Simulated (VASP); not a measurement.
A run of VASP 6.6.1 is set up as follows.

Contents of INCAR:

```
SYSTEM = CaOsO3
ALGO = Normal ; EDIFF = 1E-6
ENCUT = 520 ; GGA = PE
ISIF = 2 ; ISMEAR = 1
LASPH = .TRUE. ; LCHARG = .TRUE.
LELF = .TRUE. ; LREAL = .FALSE.
LVHAR = .TRUE. ; LWAVE = .FALSE.
NBANDS = 26 ; NELM = 80
PREC = Accurate ; SIGMA = 0.1
```

File KPOINTS:

```
k-points
0
G
  4 4 4
  0 0 0
```

File POSCAR:

```
CaOsO3
1.0
    3.9521630000      0.0000000000      0.0000000000
    0.0000000000      3.9521630000      0.0000000000
    0.0000000000      0.0000000000      3.9521630000
Ca Os O
1 1 3
Direct
    0.0000000000      0.0000000000      0.0000000000
    0.5000000000      0.5000000000      0.5000000000
    0.5000000000      0.5000000000      0.0000000000
    0.5000000000      0.0000000000      0.5000000000
    0.0000000000      0.5000000000      0.5000000000
```

Potentials or basis: VASP PAW PBE potentials, release 64 (Ca_sv, Os, O).

Command:

```sh
$ cat potpaw_PBE.64/Ca_sv/POTCAR potpaw_PBE.64/Os/POTCAR potpaw_PBE.64/O/POTCAR > POTCAR
$ mpirun -np 1 vasp_std > vasp.out
```

What does it give for the band gap on the k mesh?

None (metal or under the smearing width).

What does it give for the pressure?

-1.3 GPa.

Caveat: the k mesh is coarse (spacing up to 0.40 Å⁻¹), so the values aren't converged. Spin-orbit coupling is left out, which matters for the levels of Os.

The PBE single point behind this (5 atoms in its input) took 18 s of wall time on one MPI rank of Intel Xeon Platinum 8259CL (Skylake/Cascade Lake). The host was shared with other jobs, which can slow a run.
